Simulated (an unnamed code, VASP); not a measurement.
**GaSb: VASP beside the unnamed code**

Aim: how closely do two programs agree when they are given the same cell, functional and k mesh? The cell is taken from a series of runs on this material, whose earlier steps may have relaxed, scaled, displaced or heated it; both programs get it as it stands.

Main program and level: unnamed code; plane waves, with VASP 6.6.1 beside it; r2SCAN and r2SCAN, spin-orbit coupling.

### 1. Starting point

It takes space group F-43m (No. 216, cubic). Conventional cell: a = 6.118 Å, b = 6.118 Å, c = 6.118 Å, α = 90.00°, β = 90.00°, γ = 90.00°. Nearest to Ga lie 4 Sb at 2.65 Å. Sb has 4 Ga at 2.65 Å nearest. Farther neighbours are not listed.

### 2. VASP: single point, r2SCAN

A single point takes one fixed geometry, so differences don't come from the geometry; what else differs is listed under the comparison.

Lines of VASP's logs that name or quote its potential files are left out.

The input, INCAR:

```
SYSTEM = GaSb
PREC = Accurate
ENCUT = 440
EDIFF = 1E-06
NELM = 120
ISMEAR = -1
SIGMA = 0.02
LREAL = .FALSE.
ALGO = Normal
METAGGA = R2SCAN
LASPH = .TRUE.
NBANDS = 15
LORBIT = 11
LWAVE = .FALSE.
LCHARG = .FALSE.
ISIF = 2
GGA_COMPAT = .FALSE.
EFERMI = MIDGAP
LMIXTAU = .TRUE.
KPAR = 2
```

The input, POSCAR:

```
GaSb
1.0
    0.0000000000      3.0590000000      3.0590000000
    3.0590000000      0.0000000000      3.0590000000
    3.0590000000      3.0590000000      0.0000000000
Ga Sb
1 1
Direct
    0.0000000000      0.0000000000      0.0000000000
    0.2500000000      0.2500000000      0.2500000000
```

The input, KPOINTS:

```
Automatic mesh
0
Gamma
6 6 6
0 0 0
```

PAW data sets: Ga_d and Sb (PBE family, release 64).

Started as:

```sh
$ mpirun -np 2 vasp_std
```

Numbers of over 12 decimals in the logs are rounded to 6 here.

What it wrote:

```text
[banner, memory and clock lines left out]
running    2 mpi-ranks, on    1 nodes
 distrk:  each k-point on    1 cores,    2 groups
 distr:  one band on    1 cores,    1 groups

 POSCAR found type information on POSCAR GaSb
 POSCAR found :  2 types and       2 ions
|                                                                             |
|               ----> ADVICE to this user running VASP <----                  |
|                                                                             |
|     You enforced a specific xc type in the INCAR file but a different       |
|     [... a line on the potential file left out ...]
|     I HOPE YOU KNOW WHAT YOU ARE DOING!                                     |
|                                                                             |

 LDA part: xc-table for (None), standard interpolation
 POSCAR, INCAR and KPOINTS ok, starting setup
 FFT: planning ... GRIDC
 FFT: planning ... GRID_SOFT
 FFT: planning ... GRID
 WAVECAR not read
 entering main loop
       N       E                     dE             d eps       ncg     rms          rms(c)
DAV:   1     0.463861056711E+02    0.46386E+02   -0.84166E+03   488   0.136E+03
DAV:   2    -0.336479711255E+02   -0.80034E+02   -0.77525E+02   543   0.291E+02
DAV:   3    -0.393084857550E+02   -0.56605E+01   -0.56451E+01   550   0.664E+01
DAV:   4    -0.394041912524E+02   -0.95705E-01   -0.95691E-01   642   0.961E+00
DAV:   5    -0.394065420897E+02   -0.23508E-02   -0.23508E-02   565   0.131E+00    0.294E+00
DAV:   6    -0.375339325487E+02    0.18726E+01   -0.38804E-01   522   0.990E+00    0.203E+00
DAV:   7    -0.376537031941E+02   -0.11977E+00   -0.35121E-01   536   0.703E+00    0.621E-01
DAV:   8    -0.375611294037E+02    0.92574E-01   -0.22982E-01   487   0.482E+00    0.192E-01
DAV:   9    -0.375713258355E+02   -0.10196E-01   -0.12563E-02   571   0.956E-01    0.232E-01
DAV:  10    -0.375721139376E+02   -0.78810E-03   -0.35964E-03   529   0.590E-01    0.490E-01
DAV:  11    -0.375769336860E+02   -0.48197E-02   -0.19208E-02   529   0.104E+00    0.594E-02
DAV:  12    -0.375744795819E+02    0.24541E-02   -0.19186E-03   578   0.348E-01    0.672E-02
DAV:  13    -0.375768050131E+02   -0.23254E-02   -0.77188E-04   515   0.240E-01    0.558E-02
DAV:  14    -0.375772681329E+02   -0.46312E-03   -0.77665E-04   501   0.207E-01    0.304E-02
DAV:  15    -0.375772959635E+02   -0.27831E-04   -0.46138E-05   635   0.650E-02    0.982E-03
DAV:  16    -0.375774060746E+02   -0.11011E-03   -0.93179E-05   501   0.719E-02    0.221E-03
DAV:  17    -0.375774138837E+02   -0.78091E-05   -0.39081E-06   634   0.249E-02    0.130E-03
DAV:  18    -0.375774114857E+02    0.23981E-05   -0.57569E-07   373   0.102E-02    0.820E-04
DAV:  19    -0.375774142776E+02   -0.27919E-05   -0.27127E-07   408   0.476E-03    0.480E-04
DAV:  20    -0.375774141147E+02    0.16288E-06   -0.74392E-08   303   0.217E-03
   1 F= -.37577414E+02 E0= -.37577414E+02  d E =-.104267E-06
```

Hardware: 2 MPI ranks of Intel Xeon 6975P-C (Granite Rapids), shared host.

OUTCAR, selected parts (step 2):

```text
ion  position               nearest neighbor table
   1  0.000  0.000  0.000-   2 2.65   2 2.65   2 2.65   2 2.65
   2  0.250  0.250  0.250-   1 2.65   1 2.65   1 2.65   1 2.65

  LATTYP: Found a face centered cubic cell.
 ALAT       =     6.1180000000

 Subroutine GETGRP returns: Found 24 space group operations
 (whereof 24 operations were pure point group operations)

The static configuration has the point symmetry T_d .

 Found     16 irreducible k-points:

   k-points           NKPTS =     16   k-points in BZ     NKDIM =     16   number of bands    NBANDS=     15

   dimension x,y,z NGX =    30 NGY =   30 NGZ =   30
   dimension x,y,z NGXF=    60 NGYF=   60 NGZF=   60

   ENCUT  =  440.0 eV  32.34 Ry    5.69 a.u.   7.40  7.40  7.40*2*pi/ulx,y,z

   NELECT =      18.0000    total number of electrons

 k-points in reciprocal lattice and weights: Automatic mesh
   0.00000000  0.00000000  0.00000000       0.005
   0.16666667  0.00000000  0.00000000       0.037
   0.33333333  0.00000000  0.00000000       0.037
   0.50000000  0.00000000  0.00000000       0.019
   0.16666667  0.16666667  0.00000000       0.028
   0.33333333  0.16666667  0.00000000       0.111
   0.50000000  0.16666667  0.00000000       0.111
  -0.33333333  0.16666667  0.00000000       0.111
  -0.16666667  0.16666667  0.00000000       0.056
[...]
-0.33333333  0.33333333  0.16666667       0.111
  -0.33333333  0.50000000  0.16666667       0.056

 average (electrostatic) potential at core
       1 -70.5451       2 -92.7619

 E-fermi :   4.9269

 k-point     1 :       0.0000    0.0000    0.0000
  band No.  band energies     occupation
    ...
      5     -10.7594      2.00000
      6      -7.2399      2.00000
      7       4.6913      1.99998
      8       4.6913      1.99998
      9       4.6913      1.99998
     10       5.1405      0.00005
     11       7.6692      0.00000
     12       7.6692      0.00000
     13       7.6692      0.00000
     14      11.0404      0.00000
    ...

 k-point     2 :       0.1667    0.0000    0.0000
  band No.  band energies     occupation
    ...
      5     -10.7596      2.00000
      6      -6.9420      2.00000
      7       1.9877      2.00000
      8       4.2697      2.00000
      9       4.2697      2.00000
     10       5.9931      0.00000
     11       8.2388      0.00000
     12       8.2388      0.00000
     13       9.0015      0.00000
     14      12.2734      0.00000
    ...

 k-point     3 :       0.3333    0.0000    0.0000
  band No.  band energies     occupation
    ...
      5     -10.7594      2.00000
      6      -6.1468      2.00000
      7      -0.6301      2.00000
      8       3.6972      2.00000
      9       3.6972      2.00000
     10       5.5660      0.00000
     11       8.7172      0.00000
     12       8.7172      0.00000
     13      11.5958      0.00000
     14      12.2824      0.00000
    ...

  Total        0.1343584      0.1343584      0.1343584     -0.0000000      0.0000000     -0.0000000
  in kB        3.7601663      3.7601663      3.7601663     -0.0000000      0.0000000     -0.0000000
  external PRESSURE =       3.7601663 kB  Pullay stress =       0.0000000 kB

  energy-cutoff  :      440.00
  volume of cell :       57.25
      direct lattice vectors                 reciprocal lattice vectors
     0.000000000  3.059000000  3.059000000    -0.163452109  0.163452109  0.163452109
     3.059000000  0.000000000  3.059000000     0.163452109 -0.163452109  0.163452109
     3.059000000  3.059000000  0.000000000     0.163452109  0.163452109 -0.163452109

 POSITION                                       TOTAL-FORCE (eV/Angst)
 -----------------------------------------------------------------------------------
      0.00000      0.00000      0.00000         0.000000      0.000000      0.000000
      1.52950      1.52950      1.52950        -0.000000     -0.000000     -0.000000
 -----------------------------------------------------------------------------------
    total drift:                               -0.000002     -0.000002     -0.000002

  FREE ENERGIE OF THE ION-ELECTRON SYSTEM (eV)
  ---------------------------------------------------
  free  energy   TOTEN  =       -37.5774141147 eV

  energy  without entropy=      -37.5774140104  energy(sigma->0) =      -37.57741406

 total charge
# of ion       s       p       d       tot
------------------------------------------
    1        0.870   0.771   9.965  11.607
    2        1.101   1.365   0.029   2.494
--------------------------------------------------
tot          1.971   2.136   9.994  14.101

[... 3 further parts left out ...]
```

The run ends at a pressure of 0.38 GPa.

### 3. The unnamed code: single point, r2SCAN

The unnamed code runs on its PAW soft_1 files.

The same cell, functional, mesh and smearing now go to the unnamed code, which takes its cutoff from its data sets.

The input, input.yaml:

```yaml
crystal:
  lattice:
    - [0.0, 3.059, 3.059]
    - [3.059, 0.0, 3.059]
    - [3.059, 3.059, 0.0]
  atoms:
    - { symbol: Ga, position: [0.0, 0.0, 0.0] }
    - { symbol: Sb, position: [0.25, 0.25, 0.25] }
kpoints:
  mp_grid: { grid: [6, 6, 6] }
  band_path:
    path:
      - [[0.0, 0.0, 0.0], [-0.5, -0.5, 0.0], [-0.375, -0.375, 0.25]]
      - [[-0.375, 0.0, 0.375], [0.0, 0.0, 0.0], [0.0, 0.0, 0.5], [-0.5, -0.25, 0.25], [-0.5, -0.5, 0.0]]
    npoints: 10
hamiltonian:
  xc: r2scan
  pseudopotentials: { kind: paw, paw: { folder: soft_1 } }
scf:
  occupations: { method: fermi_dirac, width: 0.02 }
  n_extra_bands: 4
output:
  eigenvalues: true
  write_density: true
  write_potential: true
  elf: true
  volumetric_format: npy
```

Started as:

```sh
$ dft run input.yaml --threads 3 --pin off --max-ram 92160MiB --backend cuda --events-out ev --progress --plain --runs-dir out --devices 1 --max-vram 13GiB
```

What it wrote:

```text
scf.n_extra_bands = 4 over 14 filled bands (N_el = 28.0): the run solves 18 bands
GPUs: using 1 of 1 available (devices: 1).
Engine: dft, x86_64-unknown-linux-gnu
Pseudopotentials: kind: paw
Pseudopotential: Ga, paw, valence charge 13, recommended cutoff 500 eV (meta_gga), soft_1/Ga.paw
Pseudopotential: Sb, paw, valence charge 15, recommended cutoff 500 eV (meta_gga), soft_1/Sb.paw
Functional definition: r2SCAN
  parameter k0 = 0.174
  parameter k1 = 0.065
  parameter a1 = 4.9479
  exchange = r2scan_x(k0 = k0, k1 = k1, a1 = a1)
  correlation = r2scan_c
device memory: the entry about to start is reckoned to put 1.1 GiB on a device that reports 40.8 GiB free (of which the cap on the GPU budget leaves the run 13.0 GiB)
GPU FFT provider: cuFFT
GPU libraries: cuBLAS 13.8.2, cuFFT 12.4.0, cuSOLVER 12.3.4
Crystal: 2 atoms, lattice volume = 57.249 Å³
Basis set: ecut = 500 eV, 1459 PW (Γ), exchange–correlation on 128×128×128 points (64 copies of the dense FFT grid, shifted against one another)
Bands: 18, of which v1, the nominal top of the filled ones, is band 14 counted from 1 (13 counted from 0)
Symmetry: 24 space group operations
Space group: F-43m (ITA 216), of the structure as read, at distance tolerance 3.9e-5 Å
k-points: 16 of 216 (time reversal used)
Non-local potential: Ga, projectors of the file, l = 0: 2, l = 1: 2, l = 2: 3, l = 3: 1
Non-local potential: Sb, projectors of the file, l = 0: 2, l = 1: 2, l = 2: 2, l = 3: 1
PAW form: soft (Blöchl's): semilocal exchange-correlation on the pseudo side does not see the compensation charge
PAW frozen core: Ga, regenerated for the run's functional (the file was generated under x = pbe(κ = 0.804, μ = 0.219515), c = pbe(β = 0.066725))
PAW frozen core: Sb, regenerated for the run's functional (the file was generated under x = pbe(κ = 0.804, μ = 0.219515), c = pbe(β = 0.066725))
PAW one-centre angular grid: Ga, 590 points (default); XC on 160 Gauss nodes
PAW one-centre angular grid: Sb, 590 points (default); XC on 160 Gauss nodes
Initial density: superposition of atomic densities (chi_scale 0.1, normalization cell, long waves kept (reshape's long-wave potential 0.00 eV rms))
Initial wavefunctions: pseudopotential atomic-orbital guess
GPU buffer pool allocated for 32768 grid points (all kernels)
GPU transforms: local potential and band sums: pruned to the plane-wave sphere, on 32×32×32
Functional: x = r2scan, c = r2scan; τ floored in thin density (d = 2e-4 eV/Å³)
iter 1 solved again at ethr=1.73e-3 eV; its pass at ethr=3.10e-3 eV (dr2=4.85e-1 eV) is discarded
SCF iter   1: F=—  HF=-10289.865782 eV  |F-HF|=—  |Δ(HF+E_count)|=         —  Δρ=3.70e-2  dr2=4.84e-1  dr2_τ=4.90e-3  ethr=1.73e-3  ⟨swp⟩=1.0  Hψ=1978  notcnv=0
preconditioner: auto → none  [insulator: Δε(μ)=0.161 eV  Ē_g=15.583 eV  σ=0.020 eV  W_gap=0.96  n_scr=14 (ndim 8)  ℏωp=20.8 eV  f_vac=0.007  D(μ)=0.03/eV (n_scr^D=0)  ε∞_Penn≈2.8]
SCF iter   2: F=—  HF=-10289.895449 eV  |F-HF|=—  |Δ(HF+E_count)|=   2.97e-2  Δρ=1.71e-2  dr2=8.81e-2  dr2_τ=8.94e-4  ethr=1.73e-3  ⟨swp⟩=2.7  Hψ=462  notcnv=0
SCF iter   3: F=—  HF=-10289.923843 eV  |F-HF|=—  |Δ(HF+E_count)|=   2.84e-2  Δρ=7.40e-3  dr2=2.46e-2  dr2_τ=1.53e-4  ethr=3.15e-4  ⟨swp⟩=2.4  Hψ=636  notcnv=0
SCF iter   4: F=—  HF=-10289.912777 eV  |F-HF|=—  |Δ(HF+E_count)|=   1.11e-2  Δρ=7.27e-4  dr2=1.47e-4  dr2_τ=5.32e-6  ethr=8.80e-5  ⟨swp⟩=3.0  Hψ=548  notcnv=0
SCF iter   5: F=—  HF=-10289.912878 eV  |F-HF|=—  |Δ(HF+E_count)|=   1.01e-4  Δρ=3.50e-4  dr2=2.47e-5  dr2_τ=5.30e-7  ethr=5.25e-7  ⟨swp⟩=2.0  Hψ=512  notcnv=0
SCF iter   6: F=—  HF=-10289.912877 eV  |F-HF|=—  |Δ(HF+E_count)|=   1.15e-6  Δρ=3.88e-5  dr2=6.03e-7  dr2_τ=1.20e-8  ethr=8.83e-8  ⟨swp⟩=2.0  Hψ=512  notcnv=0
SCF iter   7: F=-10289.912877 eV  HF=-10289.912877 eV  |F-HF|=1.73e-8  |Δ(HF+E_count)|=   9.30e-8  Δρ=1.09e-5  dr2=3.59e-8  dr2_τ=6.02e-10  ethr=3.57e-10  ⟨swp⟩=5.1  Hψ=1154  notcnv=0
SCF 1 converged in 7 iterations: F = -10289.912877 eV  dr2 = 3.59e-8
  greatest PAW one-centre occupation: 0.994 electrons in one spin orbital (limit 2), on the Sb atom at site 1 (counted from 0), in its partial waves of l = 2
device memory: the entry about to start is reckoned to put 1.5 GiB on a device that reports 37.5 GiB free (of which the cap on the GPU budget leaves the run 13.0 GiB)
NSCF: frozen V_eff on 62 k-points, pencils in batches of 32, up to order 80
SCF converged after 7 iterations
Free energy (F): -10289.912877 eV
Harris-Foulkes:  -10289.912877 eV  (|F-HF|=1.73e-8)
Internal energy: -10289.912877 eV  (E = F + TS)
E sigma→0 (E₀):  -10289.912877 eV
Entropy (-TS):   -0.000000 eV (-0.000 meV/atom)
Fermi energy:    7.885565 eV
--- Per-component energies (eV) ---
  E_band       = -276.168264
  E_kinetic    = 273.689674
  E_local      = -3381.909574  (includes V_loc(G=0)·N_el)
  E_nonlocal   = 299.715538
  E_hartree    = 1734.538819
  E_xc         = -147.121997
  E_vxc        = -151.484152  (∫ρ·V_xc dr)
  E_paw        = -6574.759270  (= ΣΔE_a)
  E_vpaw       = -793.878907  (= ΣTr[D̂ρ^β])
  E_aug_tail   = 0.000080  (compensation charges beyond the density's cutoff)
  E_vtau       = 8.618321  (kinetic-family band-sum trace: ∫τ·v_τ [+ j·A + Jᵃ·Aᵃ] dr)
  E_ewald      = -2493.919138
  E_core_change = -0.147008  (= ΣΔE_core)
  E_smearing   = -0.000000  (= −TS)
  E_closure    = 0.000000  (closes the sum)
  Σ components = -10289.912877   (vs F -10289.912877, Δ=0.00e0)
--- Band table (eV; the first three rows and the last of 16) ---
  k-point 0: bands = [... 10 lower, -4.2861, 7.6391, 7.6391, 7.6391, 8.1100, 10.6314, 10.6314, 10.6314]
  k-point 1: bands = [... 10 lower, -3.9880, 4.9461, 7.2190, 7.2190, 8.9572, 11.2018, 11.2018, 11.9636]
  k-point 2: bands = [... 10 lower, -3.1924, 2.3311, 6.6474, 6.6474, 8.5310, 11.6838, 11.6838, 14.5572]
  k-point 15: bands = [... 10 lower, -1.6456, 0.7154, 4.3340, 4.5135, 10.4831, 10.7619, 14.1581, 14.2171]
```

Run time: 8.2 s. Hardware: 1 × NVIDIA H100 80GB HBM3 (shared by up to 6 runs) with 3 threads of AMD EPYC 7R13 (Zen 3), shared host; peak memory 0.96 GiB.

### 4. Differences

Known differences besides the potentials themselves: VASP keeps PBE cores, the unnamed code makes them for the functional; the data sets hold 28 valence electrons in the unnamed code (on its PAW soft_1 files) and 18 in VASP; the cutoff is 500 eV in the unnamed code and 440 eV in VASP. Total energies have different zeros and are not compared.

The two programs side by side:

```
              quantity  unnamed  VASP  difference
gap on the k mesh (eV)   0.471  0.449      +0.022
```

A gap on the mesh is an upper bound, since the band edges may lie between its points.

(Part 1 of 2 ends here.)

[Lines on the potential files, build, host, timing and source positions are cut from VASP's logs without a mark.]

[Logs are printed without paths, hosts, clocks, repeated set-up lines and the standing remarks that a program may print on its own settings, such as how far it seeks lower states.]

[Hosts, paths, dates, database ids (printed as entryN), source tags and the programs' standing remarks are cut or masked in the printed files.]

[VASP runs that did not converge can be left out without a line of their own.]
